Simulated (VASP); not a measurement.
# MgNiGe: structure and properties in VASP, part 2 of 6

What structure and properties does PBEsol give MgNiGe, and how near are they to the measured ones? The start is a cell from a database of measured crystal structures.

VASP 6.6.1; PBEsol, spin-polarised from a ferromagnetic start; plane waves and PAW (Mg, Ni, Ge_d).

So far: The starting structure; Full relaxation (PBEsol).

## 2. Full relaxation (PBEsol) (continued)

Parts of OUTCAR (step 2):

```text
ion  position               nearest neighbor table
   1  0.002  0.250  0.688-   7 2.74   5 2.79  10 2.80  10 2.80  12 2.80  12 2.80  11 2.84   6 2.89
                             6 2.89   8 3.17   8 3.17   9 3.28   4 3.31   4 3.31   3 3.35   3 3.35
   2  0.498  0.750  0.188-   8 2.74   6 2.79   9 2.80   9 2.80  11 2.80  11 2.80  12 2.84   5 2.89
                             5 2.89   7 3.17   7 3.17  10 3.28   3 3.31   3 3.31   4 3.35   4 3.35
   3  0.502  0.250  0.812-   5 2.74   7 2.79  12 2.80  12 2.80  10 2.80  10 2.80   9 2.84   8 2.89
                             8 2.89   6 3.17   6 3.17  11 3.28   2 3.31   2 3.31   1 3.35   1 3.35
   4  0.998  0.750  0.312-   6 2.74   8 2.79  11 2.80  11 2.80   9 2.80   9 2.80  10 2.84   7 2.89
                             7 2.89   5 3.17   5 3.17  12 3.28   1 3.31   1 3.31   2 3.35   2 3.35
   5  0.346  0.250  0.446-  10 2.39  10 2.39  11 2.40   9 2.44   3 2.74   1 2.79   2 2.89   2 2.89
                             8 2.95   8 2.95   4 3.17   4 3.17
   6  0.154  0.750  0.946-   9 2.39   9 2.39  12 2.40  10 2.44   4 2.74   2 2.79   1 2.89   1 2.89
                             7 2.95   7 2.95   3 3.17   3 3.17
   7  0.846  0.250  0.054-  12 2.39  12 2.39   9 2.40  11 2.44   1 2.74   3 2.79   4 2.89   4 2.89
                             6 2.95   6 2.95   2 3.17   2 3.17
   8  0.654  0.750  0.554-  11 2.39  11 2.39  10 2.40  12 2.44   2 2.74   4 2.79   3 2.89   3 2.89
                             5 2.95   5 2.95   1 3.17   1 3.17
   9  0.210  0.250  0.119-   6 2.39   6 2.39   7 2.40   5 2.44   2 2.80   2 2.80   4 2.80   4 2.80
                             3 2.84   1 3.28
  10  0.290  0.750  0.619-   5 2.39   5 2.39   8 2.40   6 2.44   1 2.80   1 2.80   3 2.80   3 2.80
                             4 2.84   2 3.28
  11  0.710  0.250  0.381-   8 2.39   8 2.39   5 2.40   7 2.44   4 2.80   4 2.80   2 2.80   2 2.80
                             1 2.84   3 3.28
  12  0.790  0.750  0.881-   7 2.39   7 2.39   6 2.40   8 2.44   3 2.80   3 2.80   1 2.80   1 2.80
                             2 2.84   4 3.28

  LATTYP: Found a simple orthorhombic cell.
 ALAT       =     4.0716100000
 B/A-ratio  =     1.5900786175
 C/A-ratio  =     1.7051264733

 Subroutine GETGRP returns: Found  8 space group operations
 (whereof  2 operations were pure point group operations)

The static configuration has the point symmetry S_2 .
 The point group associated with its full space group is D_2h.

 Found     36 irreducible k-points:

   k-points           NKPTS =     36   k-points in BZ     NKDIM =     36   number of bands    NBANDS=     73

   dimension x,y,z NGX =    48 NGY =   28 NGZ =   48
   dimension x,y,z NGXF=    96 NGYF=   56 NGZF=   96

   ENCUT  =  410.0 eV  30.13 Ry    5.49 a.u.  10.69  6.72 11.46*2*pi/ulx,y,z

   NELECT =     104.0000    total number of electrons

 k-points in reciprocal lattice and weights: Automatic mesh
   0.00000000  0.00000000  0.00000000       0.009
   0.25000000  0.00000000  0.00000000       0.018
   0.50000000  0.00000000  0.00000000       0.009
   0.00000000  0.14285714  0.00000000       0.018
   0.25000000  0.14285714  0.00000000       0.036
   0.50000000  0.14285714  0.00000000       0.018
   0.00000000  0.28571429  0.00000000       0.018
   0.25000000  0.28571429  0.00000000       0.036
   0.50000000  0.28571429  0.00000000       0.018
[...]
0.25000000  0.42857143  0.50000000       0.036
   0.50000000  0.42857143  0.50000000       0.018

 average (electrostatic) potential at core
       1 -34.5791       2 -34.5791       3 -34.5791       4 -34.5791       5 -84.4671
       6 -84.4671       7 -84.4671       8 -84.4671       9 -71.8888      10 -71.8888
      11 -71.8888      12 -71.8888

 E-fermi :   6.7955

 spin component 1
 k-point     1 :       0.0000    0.0000    0.0000
  band No.  band energies     occupation
    ...
     46       5.1052      1.00000
     47       5.1866      1.00000
     48       5.1899      1.00000
     49       5.3445      1.00000
     50       6.1307      1.00001
     51       7.6316     -0.00000
     52       7.7483     -0.00000
     53       8.0267     -0.00000
     54       8.5136     -0.00000
     55       9.2349     -0.00000
    ...

 k-point     2 :       0.2500    0.0000    0.0000
  band No.  band energies     occupation
    ...
     46       5.0687      1.00000
     47       5.1889      1.00000
     48       5.4883      1.00000
     49       5.5251      1.00000
     50       6.7272      0.77097
     51       6.8987      0.12120
     52       8.2095     -0.00000
     53       8.3143     -0.00000
     54       8.3677     -0.00000
     55       8.6513     -0.00000
    ...

 k-point     3 :       0.5000    0.0000    0.0000
  band No.  band energies     occupation
    ...
     46       5.0132      1.00000
     47       5.4665      1.00000
     48       5.4665      1.00000
     49       6.1117      1.00001
     50       6.1117      1.00001
     51       7.9269     -0.00000
     52       7.9269     -0.00000
     53       8.6992     -0.00000
     54       8.6992     -0.00000
     55       8.8822     -0.00000
    ...

 k-point     4 :       0.0000    0.1429    0.0000
  band No.  band energies     occupation
    ...
     47       5.2368      1.00000
     48       5.3432      1.00000
     49       5.3505      1.00000
     50       6.0166      1.00000
     51       6.7285      0.76650
     52       6.8470      0.28997
     53       7.1691     -0.01196
     54       8.4968     -0.00000
     55       8.9113     -0.00000
     56       9.4004     -0.00000
    ...

 k-point     5 :       0.2500    0.1429    0.0000
  band No.  band energies     occupation
    ...
     47       5.1896      1.00000
     48       5.2013      1.00000
     49       5.8375      1.00000
     50       6.2426      1.00033
     51       6.6121      1.01420
     52       7.1844     -0.00952
     53       7.3073     -0.00088
     54       8.0330     -0.00000
     55       8.6433     -0.00000
     56       8.7353     -0.00000
    ...

 k-point     6 :       0.5000    0.1429    0.0000
  band No.  band energies     occupation
    ...
     46       5.0686      1.00000
     47       5.3606      1.00000
     48       5.3606      1.00000
     49       5.9170      1.00000
     50       5.9170      1.00000
     51       7.4332     -0.00003
     52       7.4332     -0.00003
     53       7.8523     -0.00000
     54       7.8523     -0.00000
     55       8.1552     -0.00000
    ...

  Total       -0.0732142     -0.0478731     -0.0453233     -0.0000000      0.0000000      0.0000000
  in kB       -0.6603695     -0.4318004     -0.4088015     -0.0000000      0.0000000      0.0000000
  external PRESSURE =      -0.5003238 kB  Pullay stress =       0.0000000 kB

  energy-cutoff  :      410.00
  volume of cell :      177.63
      direct lattice vectors                 reciprocal lattice vectors
     6.410151533 -0.000000000  0.000000000     0.156002552  0.000000000  0.000000000
    -0.000000000  4.042424705  0.000000000     0.000000000  0.247376284  0.000000000
     0.000000000  0.000000000  6.855023231     0.000000000  0.000000000  0.145878426

 POSITION                                       TOTAL-FORCE (eV/Angst)
 -----------------------------------------------------------------------------------
      0.01997      1.01061      4.71355        -0.000325      0.000000      0.008571
      3.18511      3.03182      1.28604         0.000325     -0.000000      0.008571
      3.22504      1.01061      5.56899        -0.000325      0.000000     -0.008571
      6.39019      3.03182      2.14148         0.000325     -0.000000     -0.008571
      2.20821      1.01061      3.04826         0.001237     -0.000000     -0.005336
      0.99687      3.03182      6.47577        -0.001237      0.000000     -0.005336
      5.41328      1.01061      0.37925         0.001237     -0.000000      0.005336
      4.20195      3.03182      3.80677        -0.001237      0.000000      0.005336
      1.33845      1.01061      0.80954         0.000413     -0.000000     -0.001047
      1.86663      3.03182      4.23705        -0.000413      0.000000     -0.001047
      4.54352      1.01061      2.61797         0.000413     -0.000000      0.001047
      5.07171      3.03182      6.04548        -0.000413      0.000000      0.001047
 -----------------------------------------------------------------------------------
    total drift:                                0.000000      0.000000     -0.000000

  FREE ENERGIE OF THE ION-ELECTRON SYSTEM (eV)
  ---------------------------------------------------
  free  energy   TOTEN  =       -56.1037582494 eV

  energy  without entropy=      -56.1056426800  energy(sigma->0) =      -56.10438639

 reached required accuracy - stopping structural energy minimisation

 total charge
# of ion       s       p       d       tot
------------------------------------------
    1        0.170   0.154   0.034   0.359
    2        0.170   0.154   0.034   0.359
    3        0.170   0.154   0.034   0.359
    4        0.170   0.154   0.034   0.359
    5        0.482   0.503   8.434   9.419
    6        0.482   0.503   8.434   9.419
    7        0.482   0.503   8.434   9.419
    8        0.482   0.503   8.434   9.419
    9        1.128   1.300  10.061  12.488
   10        1.128   1.300  10.061  12.488
   11        1.128   1.300  10.061  12.488
   12        1.128   1.300  10.061  12.488
--------------------------------------------------
tot          7.119   7.827  74.118  89.064

 magnetization (x)
# of ion       s       p       d       tot
------------------------------------------
    1        0.000   0.000  -0.000   0.000
    2        0.000   0.000  -0.000   0.000
    3        0.000   0.000  -0.000   0.000
    4        0.000   0.000  -0.000   0.000
    5       -0.000  -0.000  -0.000  -0.000
    6       -0.000  -0.000  -0.000  -0.000
    7       -0.000  -0.000  -0.000  -0.000
    8       -0.000  -0.000  -0.000  -0.000
    9       -0.000  -0.000   0.000  -0.000
   10       -0.000  -0.000   0.000  -0.000
   11       -0.000  -0.000   0.000  -0.000
   12       -0.000  -0.000   0.000  -0.000
--------------------------------------------------
tot         -0.000  -0.000  -0.000  -0.000

[... 1 further part left out ...]
```

CONTCAR:

```
MgNiGe
   1.00000000000000
     6.4101515334070855   -0.0000000000000000    0.0000000000000000
    -0.0000000000000000    4.0424247050852200    0.0000000000000000
     0.0000000000000000    0.0000000000000000    6.8550232308664931
  Mg              Ni              Ge
     4     4     4
Direct
     0.0031147935251345    0.2500000000000000    0.6876048186029182
     0.4968852064748655    0.7500000000000000    0.1876048186029182
     0.5031147935251346    0.2500000000000000    0.8123951813970818
     0.9968852064748654    0.7500000000000000    0.3123951813970819
     0.3444857054207370    0.2500000000000000    0.4446750486128789
     0.1555142945792630    0.7500000000000000    0.9446750486128789
     0.8444857054207370    0.2500000000000000    0.0553249513871212
     0.6555142945792630    0.7500000000000000    0.5553249513871211
     0.2088010427665380    0.2500000000000000    0.1180944016741878
     0.2911989572334621    0.7500000000000000    0.6180944016741876
     0.7088010427665380    0.2500000000000000    0.3819055983258122
     0.7911989572334620    0.7500000000000000    0.8819055983258124
```

The moments of the start collapse, so the state is non-magnetic; other starts or orders were not tried. The k-mesh is coarse for a metal. The PAW data sets were made with PBE, which is usual practice but a small mismatch for other functionals. The run keeps the 8 symmetry operations of its start, so it cannot find a distortion of lower symmetry.

The steps of the relaxation:

```
step  energy less that of the first step (eV)  largest force (eV/Å)  pressure (GPa)  volume (Å³)
   1                                   0.0000                0.1100           -3.12       183.01
   2                                  -0.0446                0.0865            1.63       175.26
   3                                  -0.0563                0.0606            0.09       177.59
   4                                  -0.0563                0.0591           -0.01       177.71
   5                                  -0.0573                0.0337           -0.01       177.67
   6                                  -0.0575                0.0284           -0.07       177.64
   7                                  -0.0575                0.0321           -0.04       177.63
   8                                  -0.0579                0.0248            0.00       177.52
   9                                  -0.0581                0.0078            0.31       177.18
  10                                  -0.0582                0.0125            0.21       177.29
  11                                  -0.0584                0.0092            0.17       177.38
  12                                  -0.0586                0.0086           -0.05       177.63
```

```
conventional cell, symmetrised  before  after  change
                         a (Å)   6.474  6.410  -1.0 %
                         b (Å)   4.072  4.042  -0.7 %
                         c (Å)   6.943  6.855  -1.3 %
              volume (Å³/atom)   15.25  14.80  -2.9 %
```

The atoms that moved most (Å, as changes of fractional coordinates times the final cell):

```
atom      dx     dy      dz  length
 Ni8   0.010  0.000   0.008   0.013
 Ni6   0.010  0.000  -0.008   0.013
 Ni5  -0.010  0.000  -0.008   0.013
 Ni7  -0.010  0.000   0.008   0.013
Ge11  -0.010  0.000   0.004   0.011
 Ge9  -0.010  0.000  -0.004   0.011
Ge10   0.010  0.000  -0.004   0.011
Ge12   0.010  0.000   0.004   0.011
```

The relaxed structure:

```cif
data_structure
_symmetry_space_group_name_H-M 'P 1'
_symmetry_Int_Tables_number 1
_cell_length_a 6.4102
_cell_length_b 4.0424
_cell_length_c 6.8550
_cell_angle_alpha 90.000
_cell_angle_beta 90.000
_cell_angle_gamma 90.000
_cell_volume 177.63
loop_
_atom_site_label
_atom_site_type_symbol
_atom_site_fract_x
_atom_site_fract_y
_atom_site_fract_z
_atom_site_occupancy
Mg1 Mg 0.00311 0.25000 0.68760 1
Mg2 Mg 0.49689 0.75000 0.18760 1
Mg3 Mg 0.50311 0.25000 0.81240 1
Mg4 Mg 0.99689 0.75000 0.31240 1
Ni5 Ni 0.34449 0.25000 0.44468 1
Ni6 Ni 0.15551 0.75000 0.94468 1
Ni7 Ni 0.84449 0.25000 0.05532 1
Ni8 Ni 0.65551 0.75000 0.55532 1
Ge9 Ge 0.20880 0.25000 0.11809 1
Ge10 Ge 0.29120 0.75000 0.61809 1
Ge11 Ge 0.70880 0.25000 0.38191 1
Ge12 Ge 0.79120 0.75000 0.88191 1
```

Numbers from this step:

```
electrons                       : 104
bands                           : 73
irreducible k-points            : 36
symmetry operations             : 8
free energy (TOTEN)             : -56.1038 eV
energy at zero smearing         : -56.1044 eV
Fermi energy                    : 6.795 eV
pressure                        : -0.05003 GPa
metallic                        : yes
SCF cycles over all ionic steps : 91
```

The spin moment in the PAW sphere vanishes on all atoms.

It ends with a largest force of 0.009 eV/Å and a pressure of -0.05 GPa. The volume lies -2.9 % from that of the database's start, which holds the thermal and zero-point expansion of its experiment.

Measured cost of this study's runs, whether or not they are used above (VASP, PBEsol, spin-polarised, MgNiGe, 12 atoms, cutoff 410 eV), all on 8 MPI ranks of Intel Xeon Platinum 8259CL at 2.50GHz (Skylake/Cascade Lake), shared host:

| run | k-mesh | runs | wall time |
| --- | --- | --- | --- |
| cell relaxation | 4×7×4 | 2 | 1.8 to 11 min each |
| SCF | 4×7×4 | 1 | 1.8 min |
| SCF and bands | 4×7×4 | 1 | 6.3 min |
| SCF and DOS | 6×10×6 | 1 | 4.8 min |
| SCF and field gradients | 4×7×4 | 1 | 2 min |

(Part 2 of 6 ends here.)

[Lines on the potential files, build, host, timing and source positions are cut from VASP's logs without a mark.]

[Logs are printed without paths, hosts, clocks, repeated set-up lines and the standing remarks that a program may print on its own settings, such as how far it seeks lower states.]

[Hosts, paths, dates, database ids (printed as entryN), source tags and the programs' standing remarks are cut or masked in the printed files.]

[A measured line is paired with the nearest computed mode of its activity, which favours agreement.]

[In band tables of VASP the shares of atoms and orbitals are scaled to a sum of 1 inside the atoms' spheres.]
